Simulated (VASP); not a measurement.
# Vibrations of LaS: a test of the settings, part 2 of 2

Aim: test the modes of LaS against the numerical settings. The starting structure is a measured crystal structure from the Crystallography Open Database.

VASP 6.6.1.

Results so far: reference T1u 275.8 cm⁻¹; a 6×6×6 mesh T1u 275.7 cm⁻¹; a cutoff of 260 eV T1u 277.3 cm⁻¹.

## 5. Modes with a 14×14×14 mesh

Level of this step: LDA; plane waves and PAW (La, S) (VASP).

Against step 2 the input has a 14×14×14 mesh.

Input file INCAR:

```
SYSTEM = LaS
PREC = Accurate
ENCUT = 450
EDIFF = 1E-08
NELM = 100
ISMEAR = 1
SIGMA = 0.15
LREAL = .FALSE.
ALGO = Normal
GGA = CA
NBANDS = 14
LORBIT = 11
LWAVE = .FALSE.
LCHARG = .FALSE.
KPAR = 2
IBRION = 8
ISIF = 2
```

Input file POSCAR:

```
LaS
1.0
    0.0000000000      2.8832253057      2.8832253057
    2.8832253057      0.0000000000      2.8832253057
    2.8832253057      2.8832253057      0.0000000000
La S
1 1
Direct
    0.0000000000      0.0000000000      0.0000000000
    0.5000000000      0.5000000000      0.5000000000
```

Input file KPOINTS:

```
Automatic mesh
0
Gamma
14 14 14
0 0 0
```

Potentials, in the order of the species: La and S (LDA family, release 64).

Run with:

```sh
$ mpirun -np 2 vasp_std
```

What it wrote:

```text
[... set-up lines as in an earlier step ...]
 entering main loop
       N       E                     dE             d eps       ncg     rms          rms(c)
DAV:   1     0.135548695197E+03    0.13555E+03   -0.55288E+03  2968   0.142E+03
DAV:   2     0.121612576726E+01   -0.13433E+03   -0.12699E+03  3830   0.226E+02
DAV:   3    -0.141887151520E+02   -0.15405E+02   -0.14889E+02  4346   0.107E+02
DAV:   4    -0.149790637244E+02   -0.79035E+00   -0.71792E+00  5160   0.205E+01
[...]
DAV:  13    -0.148108700887E+02    0.22913E-06   -0.27439E-06  5022   0.122E-02    0.181E-03
DAV:  14    -0.148108700855E+02    0.31384E-08   -0.11205E-07  4652   0.286E-03    0.984E-04
DAV:  15    -0.148108700868E+02   -0.13067E-08   -0.31615E-09  3084   0.582E-04
   1 F= -.14810870E+02 E0= -.14810808E+02  d E =-.187636E-03
 Linear response reoptimize wavefunctions to high precision
DAV:   1    -0.148108700860E+02    0.89130E-09   -0.58657E-09  4358   0.892E-04
DAV:   2    -0.148108700860E+02   -0.31150E-10   -0.37546E-10  3034   0.196E-04
 Linear response DOF=           2
 Linear response progress:
[...]
RMM:  26    -0.252781888290E+00    0.22110E-07   -0.20284E-07 17226   0.257E-03    0.638E-05
RMM:  27    -0.252781945626E+00   -0.57337E-07   -0.14395E-07 17226   0.255E-03    0.637E-05
RMM:  28    -0.252782054788E+00   -0.10916E-06   -0.11643E-07 17257   0.254E-03    0.572E-05
 first order change of Fermi-energy  -0.14323E-03
 force on displaced ion       1 direction 1 :  -7.286   0.000   0.000
 Linear response progress:
  Degree of freedom:   2/  2
       N       E                     dE             d eps       ncg     rms          rms(c)
RMM:   1    -0.117744329241E+00   -0.11774E+00   -0.87558E-02 17197   0.197E+00
RMM:   2    -0.106026745468E+00    0.11718E-01   -0.86112E-03 11959   0.878E-01    0.104E-01
RMM:   3    -0.106962397037E+00   -0.93565E-03   -0.22112E-03 15135   0.243E-01    0.422E-02
RMM:   4    -0.107616801741E+00   -0.65440E-03   -0.55883E-04 14712   0.136E-01    0.139E-02
[...]
RMM:  22    -0.107677953438E+00    0.11233E-08   -0.20269E-07 16395   0.142E-03    0.140E-05
RMM:  23    -0.107677955981E+00   -0.25432E-08   -0.14541E-07 16537   0.141E-03    0.154E-05
RMM:  24    -0.107677960558E+00   -0.45767E-08   -0.81439E-08 16630   0.140E-03    0.163E-05
 first order change of Fermi-energy  -0.45428E-05
 force on displaced ion       2 direction 1 :  -7.292   0.000   0.000
 Linear response finished
```

Wall time 9 min (2 MPI ranks of AMD EPYC 7R43, shared host); peak memory 0.84 GiB.

Parts of OUTCAR (step 5):

```text
  Total        0.0012642      0.0012642      0.0012642      0.0000000     -0.0000000     -0.0000000
  in kB        0.0422521      0.0422521      0.0422521      0.0000000     -0.0000000     -0.0000000
  external PRESSURE =       0.0422521 kB  Pullay stress =       0.0000000 kB

 POSITION                                       TOTAL-FORCE (eV/Angst)
 -----------------------------------------------------------------------------------
      0.00000      0.00000      0.00000         0.000000     -0.000000     -0.000000
      2.88323      2.88323      2.88323         0.000000      0.000000      0.000000
 -----------------------------------------------------------------------------------
    total drift:                                0.000000      0.000000      0.000000

[... 1 part as in an earlier step ...]

[... 1 further part left out ...]
```

With a 14×14×14 mesh the mode is T1u 275.9 cm⁻¹, +0.1 cm⁻¹ from the reference.

## 6. Modes with finite displacements

Against step 2 the input has IBRION = 6, NFREE = 2 and POTIM = 0.015 (also changed: NSW).

Edit INCAR of step 5 so:

```diff
@@ -15,3 +15,6 @@
 KPAR = 2
-IBRION = 8
+IBRION = 6
+NFREE = 2
+POTIM = 0.015
+NSW = 1
 ISIF = 2
```

POSCAR is that of step 5.

Input file KPOINTS:

```
Automatic mesh
0
Gamma
10 10 10
0 0 0
```

Run with:

```sh
$ mpirun -np 2 vasp_std
```

What it wrote:

```text
[... set-up lines as in an earlier step ...]
 entering main loop
       N       E                     dE             d eps       ncg     rms          rms(c)
[... 14 cycles as in an earlier step ...]
   1 F= -.14810025E+02 E0= -.14810565E+02  d E =0.161955E-02
[...]
2 F= -.14809206E+02 E0= -.14809745E+02  d E =0.161664E-02
[...]
3 F= -.14809206E+02 E0= -.14809745E+02  d E =0.161664E-02
[...]
4 F= -.14809206E+02 E0= -.14809744E+02  d E =0.161664E-02
[...]
5 F= -.14809206E+02 E0= -.14809744E+02  d E =0.161661E-02
 Finite differences progress:
  Degree of freedom:   2/  2
  Displacement:        2/  2
  Total:               4/  4
```

It took 2 min on 2 MPI ranks; peak memory 0.39 GiB; 4 min of CPU time.

OUTCAR, selected parts (step 6):

```text
  Total        0.0068921      0.0001092      0.0001092     -0.0000000      0.0000000      0.0000000
  in kB        0.2303532      0.0036511      0.0036511     -0.0000000      0.0000000      0.0000000
  external PRESSURE =       0.0792185 kB  Pullay stress =       0.0000000 kB

 POSITION                                       TOTAL-FORCE (eV/Angst)
 -----------------------------------------------------------------------------------
      0.00000      0.00000      0.00000        -0.109218      0.000000      0.000000
      2.86823      2.88323      2.88323         0.109218      0.000000      0.000000
 -----------------------------------------------------------------------------------
    total drift:                                0.000099     -0.000000     -0.000000

  FREE ENERGIE OF THE ION-ELECTRON SYSTEM (eV)
  ---------------------------------------------------
  free  energy   TOTEN  =       -14.8092055642 eV

  energy  without entropy=      -14.8108221769  energy(sigma->0) =      -14.80974444

[... 2 parts as in an earlier step ...]

[... 1 further part left out ...]
[key lines of the parts left out:]
E-fermi :   9.1400
```

The last energy, forces and stress in OUTCAR belong to the last displaced cell, not to that of POSCAR.

With finite displacements the mode is T1u 275.7 cm⁻¹, -0.1 cm⁻¹ from the reference.

## 7. All runs side by side

| run | T1u | method | core minutes |
| --- | --- | --- | --- |
| reference | 275.8 | perturbation theory | 10.2 |
| a 6×6×6 mesh | 275.7 | perturbation theory | 4.27 |
| a cutoff of 260 eV | 277.3 | perturbation theory | 4.13 |
| a 14×14×14 mesh | 275.9 | perturbation theory | 18.1 |
| finite displacements | 275.7 | finite displacements | 4.07 |

Modes are in cm⁻¹, degenerate ones as one, matched between runs by symmetry and order. A number in brackets counts the listed modes of one symmetry from the lowest. The symmetry labels come from an automatic analysis and can be wrong where levels nearly coincide. Core minutes are wall time times ranks of the run shown, on a shared host.

## 8. Summary of results

```
T1u, reference            : 275.8 cm⁻¹
T1u, a 6×6×6 mesh         : 275.7 cm⁻¹
T1u, a cutoff of 260 eV   : 277.3 cm⁻¹
T1u, a 14×14×14 mesh      : 275.9 cm⁻¹
T1u, finite displacements : 275.7 cm⁻¹
```

In words: The largest change comes with a cutoff of 260 eV: +1.5 cm⁻¹ in T1u. On finer settings the modes change by up to +0.1 cm⁻¹ in T1u with a 14×14×14 mesh. These runs have no gap; if the crystal is a semiconductor, they miss the splitting of its polar modes and hang more on mesh and smearing. Other changes move the modes by more: +1.5 cm⁻¹ in T1u with a cutoff of 260 eV. Further runs on this material are not shown.

[Lines on the potential files, build, host, timing and source positions are cut from VASP's logs without a mark.]

[Logs are printed without paths, hosts, clocks, repeated set-up lines and the standing remarks that a program may print on its own settings, such as how far it seeks lower states.]

[Hosts, paths, dates, database ids (printed as entryN), source tags and the programs' standing remarks are cut or masked in the printed files.]
